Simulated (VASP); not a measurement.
# LaIn (Pm-3m) in VASP: further runs

The runs below take LaIn through single point, with PBEsol, LDA.

All numbers are computed with VASP 6.6.1; they aren't measurements. Logs are shortened: lines on timing, memory, paths and dates and some standing lists are left out, and cuts for length are marked.

## Step 1: The crystal as given

It takes space group Pm-3m (No. 221, cubic). Conventional cell: a = 3.954 Å, b = 3.954 Å, c = 3.954 Å, α = 90.00°, β = 90.00°, γ = 90.00°. Around La (site symmetry m-3m) lie 8 In at 3.42 Å. In (site symmetry m-3m) is surrounded by 8 La at 3.42 Å.

The cell comes from a database or a generator and needn't be the stable form of this composition.

## Step 2: Single point, PBEsol

File INCAR:

```
SYSTEM = LaIn
PREC = Accurate ; ENCUT = 520
EDIFF = 1E-6 ; ISMEAR = -1
SIGMA = 0.1 ; LREAL = .False.
LASPH = .True. ; NELM = 80
ALGO = Normal ; ISIF = 2
LWAVE = .False. ; LCHARG = .True.
GGA = PS ; LELF = .True.
LVHAR = .True. ; NBANDS = 19
```

File KPOINTS:

```
regular mesh
0
Gamma
  7 7 7
  0 0 0
```

File POSCAR:

```
LaIn
1.0
    3.9540800000      0.0000000000      0.0000000000
    0.0000000000      3.9540800000      0.0000000000
    0.0000000000      0.0000000000      3.9540800000
La In
1 1
Direct
    0.5000000000      0.5000000000      0.5000000000
    0.0000000000      0.0000000000      0.0000000000
```

Potentials or basis: VASP PAW PBE potentials, release 64 (La, In_d).

On the command line:

```bash
$ cat potpaw_PBE.64/La/POTCAR potpaw_PBE.64/In_d/POTCAR > POTCAR
$ mpirun -np 1 vasp_std > vasp.out
```

OUTCAR:

```text
SYSTEM = LaIn
   PREC = Accurate
   ENCUT = 520
   EDIFF = 1E-6
   ISMEAR = -1
   LREAL = .False.
   LASPH = .True.
   NELM = 80
   ISIF = 2
   GGA = PS

 ion  position               nearest neighbor table
   1  0.500  0.500  0.500-   2 3.42   2 3.42   2 3.42   2 3.42   2 3.42   2 3.42   2 3.42   2 3.42

   2  0.000  0.000  0.000-   1 3.42   1 3.42   1 3.42   1 3.42   1 3.42   1 3.42   1 3.42   1 3.42

  LATTYP: Found a simple cubic cell.
 ALAT       =     3.9540800000

  Lattice vectors:

 A1 = (   3.9540800000,   0.0000000000,   0.0000000000)
 A2 = (   0.0000000000,   3.9540800000,   0.0000000000)
 A3 = (   0.0000000000,   0.0000000000,   3.9540800000)

Analysis of symmetry for initial positions (statically):
=====================================================================
 Subroutine PRICEL returns:
 Original cell was already a primitive cell.

 Routine SETGRP: Setting up the symmetry group for a
 simple cubic supercell.

 Subroutine GETGRP returns: Found 48 space group operations
 (whereof 48 operations were pure point group operations)
 out of a pool of 48 trial point group operations.

The static configuration has the point symmetry O_h .

Analysis of symmetry for dynamics (positions and initial velocities):
=====================================================================
 Subroutine PRICEL returns:
 Original cell was already a primitive cell.

 Routine SETGRP: Setting up the symmetry group for a
 simple cubic supercell.

 Subroutine GETGRP returns: Found 48 space group operations
 (whereof 48 operations were pure point group operations)
 out of a pool of 48 trial point group operations.

The dynamic configuration has the point symmetry O_h .

 Subroutine INISYM returns: Found 48 space group operations
 (whereof 48 operations are pure point group operations),
 and found     1 'primitive' translations

----------------------------------------------------------------------------------------

                                     Primitive cell

  volume of cell :      61.8210

  direct lattice vectors                    reciprocal lattice vectors
     3.954080000  0.000000000  0.000000000     0.252903330  0.000000000  0.000000000
     0.000000000  3.954080000  0.000000000     0.000000000  0.252903330  0.000000000
     0.000000000  0.000000000  3.954080000     0.000000000  0.000000000  0.252903330

  length of vectors
     3.954080000  3.954080000  3.954080000     0.252903330  0.252903330  0.252903330

  position of ions in fractional coordinates (direct lattice)
     0.500000000  0.500000000  0.500000000
     0.000000000  0.000000000  0.000000000

  ion indices of the primitive-cell ions
   primitive index   ion index
                 1           1
                 2           2

----------------------------------------------------------------------------------------

 KPOINTS: regular mesh

Automatic generation of k-mesh.
 Grid dimensions read from file:
 generate k-points for:    7    7    7

 Generating k-lattice:

  Cartesian coordinates                     Fractional coordinates (reciprocal lattice)
     0.036129047  0.000000000  0.000000000     0.142857143  0.000000000  0.000000000
     0.000000000  0.036129047  0.000000000     0.000000000  0.142857143  0.000000000
     0.000000000  0.000000000  0.036129047     0.000000000  0.000000000  0.142857143

  Length of vectors
     0.036129047  0.036129047  0.036129047

  Shift w.r.t. Gamma in fractional coordinates (k-lattice)
     0.000000000  0.000000000  0.000000000

 Subroutine IBZKPT returns following result:
 ===========================================

 Found     20 irreducible k-points:

 Following reciprocal coordinates:
            Coordinates               Weight
  0.000000  0.000000  0.000000      1.000000
  0.142857  0.000000  0.000000      6.000000
  0.285714  0.000000  0.000000      6.000000
  0.428571  0.000000  0.000000      6.000000
  0.142857  0.142857  0.000000     12.000000
  0.285714  0.142857  0.000000     24.000000
[... 12 lines left out ...]
  0.428571  0.428571  0.285714     24.000000
  0.428571  0.428571  0.428571      8.000000
   k-points           NKPTS =     20   k-points in BZ     NKDIM =     20   number of bands    NBANDS=     19
   number of dos      NEDOS =    301   number of ions     NIONS =      2
   total plane-waves  NPLWV =  27000
   dimension x,y,z NGX =    30 NGY =   30 NGZ =   30
   dimension x,y,z NGXF=    60 NGYF=   60 NGZF=   60
   ions per type =               1   1
   NGX,Y,Z   is equivalent  to a cutoff of  12.61, 12.61, 12.61 a.u.
   NGXF,Y,Z  is equivalent  to a cutoff of  25.23, 25.23, 25.23 a.u.
 SYSTEM =  LaIn
   PREC   = accura    normal or accurate (medium, high low for compatibility)
   ISTART =      0    job   : 0-new  1-cont  2-samecut
   ICHARG =      2    charge: 1-file 2-atom 10-const
   ISPIN  =      1    spin polarized calculation?
   LNONCOLLINEAR =      F non collinear calculations
   LSORBIT =      F    spin-orbit coupling
   LASPH  =      T    aspherical Exc in radial PAW
   ENCUT  =  520.0 eV  38.22 Ry    6.18 a.u.   7.35  7.35  7.35*2*pi/ulx,y,z
   NELM   =     80;   NELMIN=  2; NELMDL= -5     # of ELM steps
   EDIFF  = 0.1E-05   stopping-criterion for ELM
   LREAL  =      F    real-space projection
   EDIFFG = 0.1E-04   stopping-criterion for IOM
   NSW    =      0    number of steps for IOM
   IBRION =     -1    ionic relax: 0-MD 1-quasi-New 2-CG
   NFREE  =      0    steps in history (QN), initial steepest desc. (CG)
   ISIF   =      2    stress and relaxation
   ISYM   =      2    0-nonsym 1-usesym 2-fastsym
   POTIM  = 0.5000    time-step for ionic-motion
   TEBEG  =    0.0;   TEEND  =   0.0 temperature during run
   PSTRESS=    0.0 pullay stress
   NELECT =      24.0000    total number of electrons
   NUPDOWN=      -1.0000    fix difference up-down
   EMIN   =  10.00;   EMAX   =-10.00  energy-range for DOS
   EFERMI =   0.00;   METHOD = LEGACY
   ISMEAR =    -1;   SIGMA  =   0.10  broadening in eV -4-tet -1-fermi 0-gaus
   EFERMI_NEDOS =   21; number of points for ismear=-14 and -15
   IALGO  =     38    algorithm
   IMIX   =      4    mixing-type and parameters
     AMIX     =   0.40;   BMIX     =  1.00
     AMIX_MAG =   1.60;   BMIX_MAG =  1.00
  volume/ion in A,a.u.               =      30.91       208.59
  Fermi-wavevector in a.u.,A,eV,Ry     =   1.194262  2.256829 19.405485  1.426263
  Thomas-Fermi vector in A             =   2.330257
   LORBIT       =      0    0 simple, 1 ext, 2 COOP (PROOUT), +10 PAW based schemes
   GGA     = PS    functional components
   LHFCALC =     F    Hartree Fock is set to
   AEXX    =    0.0000 exact exchange contribution
   IVDW    =     0    specifies the selected vdW correction
   LEPSILON=     F    determine dielectric tensor
   LRPA    =     F    only Hartree local field effects (RPA)
 non-spin polarized calculation
  energy-cutoff  :      520.00
  volume of cell :       61.82
 maximum number of plane-waves:      1743
 NGX is ok and might be reduce to    30
   NGX = 15   NGY = 15   NGZ = 15

 number of electron      24.0000016 magnetization

 Free energy of the ion-electron system (eV)
  ---------------------------------------------------
  ext. energy  EPLUGINS =         0.00000000
  ---------------------------------------------------
  free energy    TOTEN  =        -9.38371964 eV

  energy without entropy =       -9.33881187  energy(sigma->0) =       -9.36126576

 E-fermi :   7.7554     XC(G=0): -10.0834

 val. band max:        7.7405111095   @ k =   0.4286   0.0000   0.0000
 cond. band min:       7.8209445933   @ k =   0.4286   0.1429   0.0000
 fundamental gap:      0.0804334838
 Fermi energy:         7.7554175584

 k-point     1 :       0.0000    0.0000    0.0000
  band No.  band energies     occupation
      1     -25.1655      2.00000
      2      -8.6521      2.00000
      3      -8.6521      2.00000
      4      -8.6521      2.00000
      5      -6.3650      2.00000
      6      -6.3650      2.00000
[... 11 lines left out ...]
     18       9.5424      0.00000
     19       9.7322      0.00000

 k-point     2 :       0.1429    0.0000    0.0000
  band No.  band energies     occupation
      1     -25.1585      2.00000
      2      -8.7652      2.00000
      3      -8.6497      2.00000
      4      -8.6497      2.00000
      5      -6.3633      2.00000
      6      -6.3448      2.00000
[... 11 lines left out ...]
     18       9.5495      0.00000
     19       9.7243      0.00000

 k-point     3 :       0.2857    0.0000    0.0000
  band No.  band energies     occupation
      1     -25.1427      2.00000
      2      -9.0056      2.00000
      3      -8.6445      2.00000
      4      -8.6445      2.00000
      5      -6.3596      2.00000
      6      -6.3212      2.00000
[... 11 lines left out ...]
     18       9.5731      0.00000
     19       9.7068      0.00000

 k-point     4 :       0.4286    0.0000    0.0000
  band No.  band energies     occupation
      1     -25.1300      2.00000
      2      -9.1867      2.00000
      3      -8.6405      2.00000
      4      -8.6405      2.00000
      5      -6.3566      2.00000
      6      -6.3197      2.00000
[... 11 lines left out ...]
     18       9.6133      0.00000
     19       9.7252      0.00000

 k-point     5 :       0.1429    0.1429    0.0000
  band No.  band energies     occupation
      1     -25.1516      2.00000
      2      -8.7743      2.00000
      3      -8.7419      2.00000
      4      -8.6447      2.00000
      5      -6.3537      2.00000
      6      -6.3350      2.00000
[... 11 lines left out ...]
     18       9.5690      0.00000
     19       9.7157      0.00000
[... 246 lines left out ...]
      2      -8.9215      2.00000
      3      -8.9215      2.00000
      4      -8.9213      2.00000
      5      -6.3549      2.00000
      6      -6.3057      2.00000
[... 11 lines left out ...]
     18       9.7677      0.00000
     19       9.7679      0.00000

 k-point    18 :       0.4286    0.2857    0.2857
  band No.  band energies     occupation
      1     -25.0874      2.00000
      2      -9.0839      2.00000
      3      -8.9160      2.00000
      4      -8.8895      2.00000
      5      -6.3538      2.00000
      6      -6.3151      2.00000
[... 11 lines left out ...]
     18       9.7560      0.00000
     19       9.8118      0.00000

 k-point    19 :       0.4286    0.4286    0.2857
  band No.  band energies     occupation
      1     -25.0755      2.00000
      2      -9.0657      2.00000
      3      -9.0653      2.00000
      4      -8.8896      2.00000
      5      -6.3278      2.00000
      6      -6.3002      2.00000
[... 11 lines left out ...]
     18       9.7723      0.00000
     19       9.8056      0.00000

 k-point    20 :       0.4286    0.4286    0.4286
  band No.  band energies     occupation
      1     -25.0636      2.00000
      2      -9.0608      2.00000
      3      -9.0608      2.00000
      4      -9.0539      2.00000
      5      -6.2902      2.00000
      6      -6.2697      2.00000
[... 11 lines left out ...]
     18       9.7869      0.00000
     19       9.7869      0.00000

------------------------ aborting loop because EDIFF is reached ----------------------------------------

  FORCE on cell =-STRESS in cart. coord.  units (eV):
  Direction    XX          YY          ZZ          XY          YZ          ZX
  --------------------------------------------------------------------------------------
  -------------------------------------------------------------------------------------
  Total       -0.8674040     -0.8674040     -0.8674040     -0.0000000      0.0000000     -0.0000000
  in kB      -22.4799661    -22.4799661    -22.4799661     -0.0000000      0.0000000     -0.0000000
  external PRESSURE =     -22.4799661 kB  Pullay stress =       0.0000000 kB

 VOLUME and BASIS-vectors are now :
 -----------------------------------------------------------------------------
  energy-cutoff  :      520.00
  volume of cell :       61.82
      direct lattice vectors                 reciprocal lattice vectors
     3.954080000  0.000000000  0.000000000     0.252903330  0.000000000  0.000000000
     0.000000000  3.954080000  0.000000000     0.000000000  0.252903330  0.000000000
     0.000000000  0.000000000  3.954080000     0.000000000  0.000000000  0.252903330

 POSITION                                       TOTAL-FORCE (eV/Angst)
 -----------------------------------------------------------------------------------
      1.97704      1.97704      1.97704         0.000000      0.000000      0.000000
      0.00000      0.00000      0.00000         0.000000      0.000000      0.000000
 -----------------------------------------------------------------------------------
    total drift:                                0.000000     -0.000000     -0.000000

  FREE ENERGIE OF THE ION-ELECTRON SYSTEM (eV)
  ---------------------------------------------------
  free  energy   TOTEN  =        -9.3837196433 eV

  energy  without entropy=       -9.3388118738  energy(sigma->0) =       -9.36126576
```

Run time: 15 s. Hardware: 1 thread of Intel Xeon 6975P-C (Granite Rapids), shared host; peak memory 0.19 GiB.

What came out:

- Free energy: -9.3837 eV
- Pressure: -2.2 GPa
- Band gap on the k mesh: none (metal or under the smearing width)

Caveat: the PAW data sets were made with another functional, which shifts forces and pressure a little.

## Step 3: Single point, LDA

File INCAR:

```
ALGO = Normal ; EDIFF = 1E-6
ENCUT = 520 ; ISIF = 2
ISMEAR = -1 ; LASPH = T
LCHARG = F ; LREAL = F
LWAVE = F ; NBANDS = 19
NELM = 80 ; PREC = Accurate
SIGMA = 0.1
```

File KPOINTS:

```
k-points
0
Gamma
  7 7 7
```

POSCAR is that of step 2.

Potentials or basis: VASP PAW LDA potentials, release 64 (La, In_d).

On the command line:

```bash
$ cat potpaw_LDA.64/La/POTCAR potpaw_LDA.64/In_d/POTCAR > POTCAR
$ mpirun -np 1 vasp_std > vasp.out
```

OUTCAR:

```text
EDIFF = 1E-6
   ENCUT = 520
   ISIF = 2
   ISMEAR = -1
   LASPH = T
   LREAL = F
   NELM = 80
   PREC = Accurate

 ion  position               nearest neighbor table
   1  0.500  0.500  0.500-   2 3.42   2 3.42   2 3.42   2 3.42   2 3.42   2 3.42   2 3.42   2 3.42

   2  0.000  0.000  0.000-   1 3.42   1 3.42   1 3.42   1 3.42   1 3.42   1 3.42   1 3.42   1 3.42

  LATTYP: Found a simple cubic cell.
 ALAT       =     3.9540800000

  Lattice vectors:

 A1 = (   3.9540800000,   0.0000000000,   0.0000000000)
 A2 = (   0.0000000000,   3.9540800000,   0.0000000000)
 A3 = (   0.0000000000,   0.0000000000,   3.9540800000)

Analysis of symmetry for initial positions (statically):
=====================================================================
 Subroutine PRICEL returns:
 Original cell was already a primitive cell.

 Routine SETGRP: Setting up the symmetry group for a
 simple cubic supercell.

 Subroutine GETGRP returns: Found 48 space group operations
 (whereof 48 operations were pure point group operations)
 out of a pool of 48 trial point group operations.

The static configuration has the point symmetry O_h .

Analysis of symmetry for dynamics (positions and initial velocities):
=====================================================================
 Subroutine PRICEL returns:
 Original cell was already a primitive cell.

 Routine SETGRP: Setting up the symmetry group for a
 simple cubic supercell.

 Subroutine GETGRP returns: Found 48 space group operations
 (whereof 48 operations were pure point group operations)
 out of a pool of 48 trial point group operations.

The dynamic configuration has the point symmetry O_h .

 Subroutine INISYM returns: Found 48 space group operations
 (whereof 48 operations are pure point group operations),
 and found     1 'primitive' translations

[... 105 lines left out ...]
   EFERMI_NEDOS =   21; number of points for ismear=-14 and -15
   IALGO  =     38    algorithm
   IMIX   =      4    mixing-type and parameters
     AMIX     =   0.40;   BMIX     =  1.00
     AMIX_MAG =   1.60;   BMIX_MAG =  1.00
  volume/ion in A,a.u.               =      30.91       208.59
  Fermi-wavevector in a.u.,A,eV,Ry     =   1.194262  2.256829 19.405485  1.426263
  Thomas-Fermi vector in A             =   2.330257
   LORBIT       =      0    0 simple, 1 ext, 2 COOP (PROOUT), +10 PAW based schemes
   GGA     = CA    functional components
   LHFCALC =     F    Hartree Fock is set to
   AEXX    =    0.0000 exact exchange contribution
   IVDW    =     0    specifies the selected vdW correction
   LEPSILON=     F    determine dielectric tensor
   LRPA    =     F    only Hartree local field effects (RPA)
 non-spin polarized calculation
  energy-cutoff  :      520.00
  volume of cell :       61.82
 maximum number of plane-waves:      1743
 NGX is ok and might be reduce to    30
   NGX = 15   NGY = 15   NGZ = 15

 number of electron      24.0000015 magnetization

 Free energy of the ion-electron system (eV)
  ---------------------------------------------------
  ext. energy  EPLUGINS =         0.00000000
  ---------------------------------------------------
  free energy    TOTEN  =        -9.82651378 eV

  energy without entropy =       -9.77954013  energy(sigma->0) =       -9.80302696

 E-fermi :   7.6536     XC(G=0): -10.1841

 val. band max:        7.5385563049   @ k =   0.4286   0.4286   0.2857
 cond. band min:       7.6580111294   @ k =   0.4286   0.0000   0.0000
 fundamental gap:      0.1194548245
 Fermi energy:         7.6536495266

 k-point     1 :       0.0000    0.0000    0.0000
  band No.  band energies     occupation
      1     -25.1668      2.00000
      2      -8.6939      2.00000
      3      -8.6939      2.00000
      4      -8.6939      2.00000
      5      -6.4714      2.00000
      6      -6.4714      2.00000
[... 417 lines left out ...]
      6      -6.3734      2.00000
[... 11 lines left out ...]
     18       9.4487      0.00000
     19       9.4487      0.00000

------------------------ aborting loop because EDIFF is reached ----------------------------------------

  FORCE on cell =-STRESS in cart. coord.  units (eV):
  Direction    XX          YY          ZZ          XY          YZ          ZX
  --------------------------------------------------------------------------------------
  -------------------------------------------------------------------------------------
  Total       -1.4634600     -1.4634600     -1.4634600      0.0000000      0.0000000      0.0000000
  in kB      -37.9275757    -37.9275757    -37.9275757      0.0000000      0.0000000      0.0000000
  external PRESSURE =     -37.9275757 kB  Pullay stress =       0.0000000 kB

 VOLUME and BASIS-vectors are now :
 -----------------------------------------------------------------------------
  energy-cutoff  :      520.00
  volume of cell :       61.82
      direct lattice vectors                 reciprocal lattice vectors
     3.954080000  0.000000000  0.000000000     0.252903330  0.000000000  0.000000000
     0.000000000  3.954080000  0.000000000     0.000000000  0.252903330  0.000000000
     0.000000000  0.000000000  3.954080000     0.000000000  0.000000000  0.252903330

 POSITION                                       TOTAL-FORCE (eV/Angst)
 -----------------------------------------------------------------------------------
      1.97704      1.97704      1.97704         0.000000      0.000000      0.000000
      0.00000      0.00000      0.00000         0.000000      0.000000      0.000000
 -----------------------------------------------------------------------------------
    total drift:                                0.000000     -0.000000     -0.000000

  FREE ENERGIE OF THE ION-ELECTRON SYSTEM (eV)
  ---------------------------------------------------
  free  energy   TOTEN  =        -9.8265137808 eV

  energy  without entropy=       -9.7795401304  energy(sigma->0) =       -9.80302696
```

stdout:

```text
POSCAR found type information on POSCAR LaIn
 POSCAR found :  2 types and       2 ions
 scaLAPACK will be used
 LDA part: xc-table for (Slater(with rela. corr.)+CA(PZ))
 , standard interpolation
 POSCAR, INCAR and KPOINTS ok, starting setup
 FFT: planning ... GRIDC
 FFT: planning ... GRID_SOFT
 FFT: planning ... GRID
 WAVECAR not read
 entering main loop
```

Run time: 9.3 s. Hardware: 1 thread of Intel Xeon 6975P-C (Granite Rapids), shared host; peak memory 0.17 GiB.

What came out:

```yaml
Free_energy: -9.8265 eV
Pressure: -3.8 GPa
Band_gap_on_the_k_mesh: none (metal or under the smearing width)
```

Levels at points of the mesh, in eV from the Fermi level:
```csv
k point,band 8,band 9,band 10,band 11,band 12,band 13,band 14,band 15,band 16,band 17
"(0.00, 0.00, 0.00)",-14.08,-14.08,-6.98,-0.44,-0.44,1.29,1.29,1.29,1.57,1.57
```

The run has no spin-orbit coupling, so splittings on La are missing.
